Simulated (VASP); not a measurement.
# SrAl2H2 (P-3m1) in VASP: a series of runs

Runs on SrAl2H2. Level: PBEsol. Tasks: single point.

Everything below comes from runs of VASP 6.6.1. Logs are shortened: lines on timing, memory, paths and dates and some standing lists are left out, and cuts for length are marked.

### 1 The cell of the first run

It takes space group P-3m1 (No. 164, trigonal). Conventional cell: a = 4.390 Å, b = 4.390 Å, c = 4.863 Å, α = 90.00°, β = 90.00°, γ = 120.00°. Within 3.4 Å of Sr (site symmetry -3m) lie 6 H at 2.58 Å and 6 Al at 3.38 Å. Within 2.3 Å of Al (site symmetry 3m) lie 1 H at 1.76 Å. H (site symmetry 3m) has 1 Al at 1.76 Å within 2.3 Å.

### 2 Single point, PBEsol (strain -0.030 along x and y, +0.030 along z)

INCAR

```
PREC = Accurate
ENCUT = 520
EDIFF = 1E-7
ISMEAR = 0
SIGMA = 0.15
LREAL = False
LASPH = True
NELM = 100
ALGO = Normal
ISIF = 2
LWAVE = False
LCHARG = False
GGA = PS
NBANDS = 17
```

KPOINTS

```
Automatic mesh
0
Gamma
  12 12 10
```

POSCAR

```
SrAl2H2
1.0
    4.3895390008      0.0000000000      0.0000000000
   -2.1947695004      3.8014522856      0.0000000000
    0.0000000000      0.0000000000      4.8630420000
Sr Al H
1 2 2
Direct
    0.0000000000      0.0000000000      0.0000000000
    0.3333333333      0.6666666667      0.4589000000
    0.6666666667      0.3333333333      0.5411000000
    0.3333333333      0.6666666667      0.0976000000
    0.6666666667      0.3333333333      0.9024000000
```

Potentials or basis: VASP PAW PBE potentials, release 64 (Sr_sv, Al, H).

On the command line:

```sh
> cat potpaw_PBE.64/Sr_sv/POTCAR potpaw_PBE.64/Al/POTCAR potpaw_PBE.64/H/POTCAR > POTCAR
> mpirun -np 1 vasp_std > vasp.out
```

OUTCAR:

```text
PREC = Accurate
   ENCUT = 520
   EDIFF = 1E-7
   ISMEAR = 0
   LREAL = False
   LASPH = True
   NELM = 100
   ISIF = 2
   GGA = PS

 ion  position               nearest neighbor table
   1  0.000  0.000  0.000-   4 2.58   5 2.58   5 2.58   4 2.58   5 2.58   4 2.58   2 3.38   3 3.38
                             2 3.38   3 3.38   3 3.38   2 3.38   3 3.65   2 3.65   3 3.65   2 3.65
   2  0.333  0.667  0.459-   4 1.76   3 2.57   3 2.57   3 2.57   1 3.38   1 3.38   1 3.38   1 3.65
                             1 3.65   1 3.65
   3  0.667  0.333  0.541-   5 1.76   2 2.57   2 2.57   2 2.57   1 3.38   1 3.38   1 3.38   1 3.65
                             1 3.65   1 3.65
   4  0.333  0.667  0.098-   2 1.76   1 2.58   1 2.58   1 2.58
   5  0.667  0.333  0.902-   3 1.76   1 2.58   1 2.58   1 2.58

  LATTYP: Found a hexagonal cell.
 ALAT       =     4.3895390008
 C/A-ratio  =     1.1078707808

  Lattice vectors:

 A1 = (   4.3895390008,   0.0000000000,   0.0000000000)
 A2 = (  -2.1947695004,   3.8014522856,   0.0000000000)
 A3 = (   0.0000000000,   0.0000000000,   4.8630420000)

Analysis of symmetry for initial positions (statically):
=====================================================================
 Subroutine PRICEL returns:
 Original cell was already a primitive cell.

 Routine SETGRP: Setting up the symmetry group for a
 hexagonal supercell.

 Subroutine GETGRP returns: Found 12 space group operations
 (whereof 12 operations were pure point group operations)
 out of a pool of 24 trial point group operations.

The static configuration has the point symmetry D_3d.

Analysis of symmetry for dynamics (positions and initial velocities):
=====================================================================
 Subroutine PRICEL returns:
 Original cell was already a primitive cell.

 Routine SETGRP: Setting up the symmetry group for a
 hexagonal supercell.

 Subroutine GETGRP returns: Found 12 space group operations
 (whereof 12 operations were pure point group operations)
 out of a pool of 24 trial point group operations.

The dynamic configuration has the point symmetry D_3d.

 Subroutine INISYM returns: Found 12 space group operations
 (whereof 12 operations are pure point group operations),
 and found     1 'primitive' translations

----------------------------------------------------------------------------------------

                                     Primitive cell

  volume of cell :      81.1477

  direct lattice vectors                    reciprocal lattice vectors
     4.389539001  0.000000000  0.000000000     0.227814356  0.131528680  0.000000000
    -2.194769500  3.801452286  0.000000000     0.000000000  0.263057359  0.000000000
     0.000000000  0.000000000  4.863042000     0.000000000  0.000000000  0.205632606

  length of vectors
     4.389539001  4.389539001  4.863042000     0.263057359  0.263057359  0.205632606

  position of ions in fractional coordinates (direct lattice)
     0.000000000  0.000000000  0.000000000
     0.333333333  0.666666667  0.458900000
     0.666666667  0.333333333  0.541100000
     0.333333333  0.666666667  0.097600000
     0.666666667  0.333333333  0.902400000

  ion indices of the primitive-cell ions
   primitive index   ion index
                 1           1
                 2           2
                 3           3
                 4           4
                 5           5

----------------------------------------------------------------------------------------

 KPOINTS: Automatic mesh

Automatic generation of k-mesh.
 Grid dimensions read from file:
 generate k-points for:   12   12   10

 Generating k-lattice:

  Cartesian coordinates                     Fractional coordinates (reciprocal lattice)
     0.018984530  0.010960723  0.000000000     0.083333333  0.000000000  0.000000000
     0.000000000  0.021921447  0.000000000     0.000000000  0.083333333  0.000000000
     0.000000000  0.000000000  0.020563261     0.000000000  0.000000000  0.100000000

  Length of vectors
     0.021921447  0.021921447  0.020563261

  Shift w.r.t. Gamma in fractional coordinates (k-lattice)
     0.000000000  0.000000000  0.000000000

 Subroutine IBZKPT returns following result:
 ===========================================

 Found    162 irreducible k-points:

 Following reciprocal coordinates:
            Coordinates               Weight
  0.000000  0.000000  0.000000      1.000000
  0.083333 -0.000000  0.000000      6.000000
  0.166667  0.000000  0.000000      6.000000
  0.250000 -0.000000  0.000000      6.000000
  0.333333 -0.000000  0.000000      6.000000
  0.416667 -0.000000  0.000000      6.000000
[... 16 lines left out ...]
  0.166667  0.000000  0.100000      6.000000
  0.000000  0.166667  0.100000      6.000000
 [... further k-points ...]
   k-points           NKPTS =    162   k-points in BZ     NKDIM =    162   number of bands    NBANDS=     17
   number of dos      NEDOS =    301   number of ions     NIONS =      5
   total plane-waves  NPLWV =  46656
   dimension x,y,z NGX =    36 NGY =   36 NGZ =   36
   dimension x,y,z NGXF=    72 NGYF=   72 NGZF=   72
   ions per type =               1   2   2
   NGX,Y,Z   is equivalent  to a cutoff of  13.63, 13.63, 12.31 a.u.
   NGXF,Y,Z  is equivalent  to a cutoff of  27.27, 27.27, 24.61 a.u.
 SYSTEM =  unknown system
   PREC   = accura    normal or accurate (medium, high low for compatibility)
   ISTART =      0    job   : 0-new  1-cont  2-samecut
   ICHARG =      2    charge: 1-file 2-atom 10-const
   ISPIN  =      1    spin polarized calculation?
   LNONCOLLINEAR =      F non collinear calculations
   LSORBIT =      F    spin-orbit coupling
   LASPH  =      T    aspherical Exc in radial PAW
   ENCUT  =  520.0 eV  38.22 Ry    6.18 a.u.   8.16  8.16  9.04*2*pi/ulx,y,z
   NELM   =    100;   NELMIN=  2; NELMDL= -5     # of ELM steps
   EDIFF  = 0.1E-06   stopping-criterion for ELM
   LREAL  =      F    real-space projection
   EDIFFG = 0.1E-05   stopping-criterion for IOM
   NSW    =      0    number of steps for IOM
   IBRION =     -1    ionic relax: 0-MD 1-quasi-New 2-CG
   NFREE  =      0    steps in history (QN), initial steepest desc. (CG)
   ISIF   =      2    stress and relaxation
   ISYM   =      2    0-nonsym 1-usesym 2-fastsym
   POTIM  = 0.5000    time-step for ionic-motion
   TEBEG  =    0.0;   TEEND  =   0.0 temperature during run
   PSTRESS=    0.0 pullay stress
   NELECT =      18.0000    total number of electrons
   NUPDOWN=      -1.0000    fix difference up-down
   EMIN   =  10.00;   EMAX   =-10.00  energy-range for DOS
   EFERMI =   0.00;   METHOD = LEGACY
   ISMEAR =     0;   SIGMA  =   0.15  broadening in eV -4-tet -1-fermi 0-gaus
   EFERMI_NEDOS =   21; number of points for ismear=-14 and -15
   IALGO  =     38    algorithm
   IMIX   =      4    mixing-type and parameters
     AMIX     =   0.40;   BMIX     =  1.00
     AMIX_MAG =   1.60;   BMIX_MAG =  1.00
  volume/ion in A,a.u.               =      16.23       109.52
  Fermi-wavevector in a.u.,A,eV,Ry     =   0.991000  1.872718 13.362014  0.982080
  Thomas-Fermi vector in A             =   2.122710
   LORBIT       =      0    0 simple, 1 ext, 2 COOP (PROOUT), +10 PAW based schemes
   GGA     = PS    functional components
   LHFCALC =     F    Hartree Fock is set to
   AEXX    =    0.0000 exact exchange contribution
   IVDW    =     0    specifies the selected vdW correction
   LEPSILON=     F    determine dielectric tensor
   LRPA    =     F    only Hartree local field effects (RPA)
 non-spin polarized calculation
 Gauss-broadening in eV      SIGMA  =   0.15
  energy-cutoff  :      520.00
  volume of cell :       81.15
 maximum number of plane-waves:      2210
 NGX is ok and might be reduce to    36
   NGX = 17   NGY = 17   NGZ = 19

 number of electron      17.9999998 magnetization

 Free energy of the ion-electron system (eV)
  ---------------------------------------------------
  ext. energy  EPLUGINS =         0.00000000
  ---------------------------------------------------
  free energy    TOTEN  =       -18.08832999 eV

  energy without entropy =      -18.08401320  energy(sigma->0) =      -18.08617160

 E-fermi :   4.1573     XC(G=0):  -9.3155

 val. band max:        4.1225091827   @ k =   0.4167   0.0833   0.0000
 cond. band min:       4.1771290491   @ k =   0.5000  -0.0000   0.1000
 fundamental gap:      0.0546198663
 Fermi energy:         4.1573243860

 k-point     1 :       0.0000    0.0000    0.0000
  band No.  band energies     occupation
      1     -31.3148      2.00000
      2     -13.4052      2.00000
      3     -13.3190      2.00000
      4     -13.3190      2.00000
      5      -4.6641      2.00000
      6       0.0618      2.00000
[... 9 lines left out ...]
     16       8.4618      0.00000
     17       8.4618      0.00000

 k-point     2 :       0.0833   -0.0000    0.0000
  band No.  band energies     occupation
      1     -31.3142      2.00000
      2     -13.4032      2.00000
      3     -13.3330      2.00000
      4     -13.3215      2.00000
      5      -4.5859      2.00000
      6      -0.0460      2.00000
[... 9 lines left out ...]
     16       8.6353      0.00000
     17       8.6448      0.00000

 k-point     3 :       0.1667    0.0000    0.0000
  band No.  band energies     occupation
      1     -31.3126      2.00000
      2     -13.3981      2.00000
      3     -13.3706      2.00000
      4     -13.3283      2.00000
      5      -4.3578      2.00000
      6      -0.3403      2.00000
[... 392 lines left out ...]
 k-point    23 :       0.1667    0.0000    0.1000
  band No.  band energies     occupation
      1     -31.3125      2.00000
      2     -13.4032      2.00000
      3     -13.3699      2.00000
      4     -13.3279      2.00000
      5      -4.2938      2.00000
      6      -0.5790      2.00000
[... 9 lines left out ...]
     16       8.8292      0.00000
     17       9.1176      0.00000

 k-point    24 :       0.0000    0.1667    0.1000
  band No.  band energies     occupation
      1     -31.3125      2.00000
      2     -13.4029      2.00000
      3     -13.3701      2.00000
      4     -13.3279      2.00000
      5      -4.2984      2.00000
      6      -0.5216      2.00000
[... 9 lines left out ...]
     16       8.8113      0.00000
     17       9.1777      0.00000

 [... further k-points ...]

------------------------ aborting loop because EDIFF is reached ----------------------------------------

  FORCE on cell =-STRESS in cart. coord.  units (eV):
  Direction    XX          YY          ZZ          XY          YZ          ZX
  --------------------------------------------------------------------------------------
  -------------------------------------------------------------------------------------
  Total        1.4727496      1.4727496     -1.8635396      0.0000000     -0.0000000      0.0000000
  in kB       29.0778993     29.0778993    -36.7936390      0.0000000     -0.0000000      0.0000000
  external PRESSURE =       7.1207199 kB  Pullay stress =       0.0000000 kB

 VOLUME and BASIS-vectors are now :
 -----------------------------------------------------------------------------
  energy-cutoff  :      520.00
  volume of cell :       81.15
      direct lattice vectors                 reciprocal lattice vectors
     4.389539001  0.000000000  0.000000000     0.227814356  0.131528680  0.000000000
    -2.194769500  3.801452286  0.000000000     0.000000000  0.263057359  0.000000000
     0.000000000  0.000000000  4.863042000     0.000000000  0.000000000  0.205632606

 POSITION                                       TOTAL-FORCE (eV/Angst)
 -----------------------------------------------------------------------------------
      0.00000      0.00000      0.00000         0.000000      0.000000     -0.000000
     -0.00000      2.53430      2.23165        -0.000000      0.000000     -0.127823
      2.19477      1.26715      2.63139         0.000000     -0.000000      0.127823
     -0.00000      2.53430      0.47463        -0.000000      0.000000      0.219179
      2.19477      1.26715      4.38841         0.000000     -0.000000     -0.219179
 -----------------------------------------------------------------------------------
    total drift:                               -0.000000      0.000000     -0.000000

  FREE ENERGIE OF THE ION-ELECTRON SYSTEM (eV)
  ---------------------------------------------------
  free  energy   TOTEN  =       -18.0883299947 eV

  energy  without entropy=      -18.0840132001  energy(sigma->0) =      -18.08617160
```

It took 4.7 min on 1 thread of AMD EPYC 7R43 (Zen 3), shared host; peak memory 0.34 GiB.

Results:

```
Free energy            : -18.0883 eV
Pressure               : 0.7 GPa
Largest force          : 0.219 eV/Å
Band gap on the k mesh : zero (band 9 reaches 4.74 eV, above the bottom of band 10 at 3.82 eV)
```

Forces in eV/Å, atoms in the order of the input:
```
Sr   0.000  0.000  0.000
Al   0.000  0.000 -0.128
Al   0.000  0.000  0.128
H    0.000  0.000  0.219
H    0.000  0.000 -0.219
```

Caveat: the cell differs from its parent crystal (strain -0.030 along x and y, +0.030 along z); the PAW data sets were made with another functional, which shifts forces and pressure a little.

### 3 Single point, PBEsol (strain -0.030 along x and y, -0.030 along z)

INCAR

```
PREC = Accurate ; ENCUT = 520
EDIFF = 1E-7 ; ISMEAR = 0
SIGMA = 0.15 ; LREAL = F
LASPH = T ; NELM = 100
ALGO = Normal ; ISIF = 2
LWAVE = F ; LCHARG = F
GGA = PS ; NBANDS = 17
```

KPOINTS is that of step 2.

Edit POSCAR of step 2 so:

```diff
@@ -4,3 +4,3 @@
    -2.1947695004      3.8014522856      0.0000000000
-    0.0000000000      0.0000000000      4.8630420000
+    0.0000000000      0.0000000000      4.5797580000
 Sr Al H
```

Potentials or basis: VASP PAW PBE potentials, release 64 (Sr_sv, Al, H).

On the command line:

```sh
> cat potpaw_PBE.64/Sr_sv/POTCAR potpaw_PBE.64/Al/POTCAR potpaw_PBE.64/H/POTCAR > POTCAR
> mpirun -np 1 vasp_std > vasp.out
```

Run time: 5.1 min. Hardware: 1 thread of AMD EPYC 7R43 (Zen 3), shared host; peak memory 0.33 GiB.

Results (log left out):

- Free energy: -18.0836 eV
- Pressure: 4.3 GPa
- Largest force: 0.506 eV/Å
- Band gap on the k mesh: zero (band 9 reaches 5.06 eV, above the bottom of band 10 at 4.23 eV)

Forces in eV/Å, atoms in the order of the input:
```
Sr   0.000  0.000  0.000
Al   0.000  0.000  0.483
Al   0.000  0.000 -0.483
H    0.000  0.000 -0.506
H    0.000  0.000  0.506
```

Stress tensor (GPa, compression positive):
```
4.18 0.00 0.00
0.00 4.18 0.00
0.00 0.00 4.51
```

Levels at points of the mesh, in eV from the Fermi level:
| k point | band 6 | band 7 | band 8 | band 9 | band 10 | band 11 | band 12 | band 13 |
| --- | --- | --- | --- | --- | --- | --- | --- | --- |
| (0.00, 0.00, 0.00) | -4.20 | -3.42 | -0.54 | -0.54 | 0.52 | 2.98 | 2.98 | 4.03 |
| (0.50, 0.00, 0.00) | -6.55 | -2.94 | -1.78 | -0.92 | -0.27 | 2.49 | 2.60 | 2.86 |
| (0.00, 0.00, 0.50) | -7.13 | -2.37 | 0.56 | 0.56 | 1.15 | 1.15 | 1.85 | 1.85 |
| (0.50, 0.00, 0.50) | -5.68 | -4.26 | -3.71 | -1.38 | 1.62 | 3.00 | 4.05 | 5.04 |

Caveat: the cell differs from its parent crystal (strain -0.030 along x and y, -0.030 along z); the PAW data sets were made with another functional, which shifts forces and pressure a little.
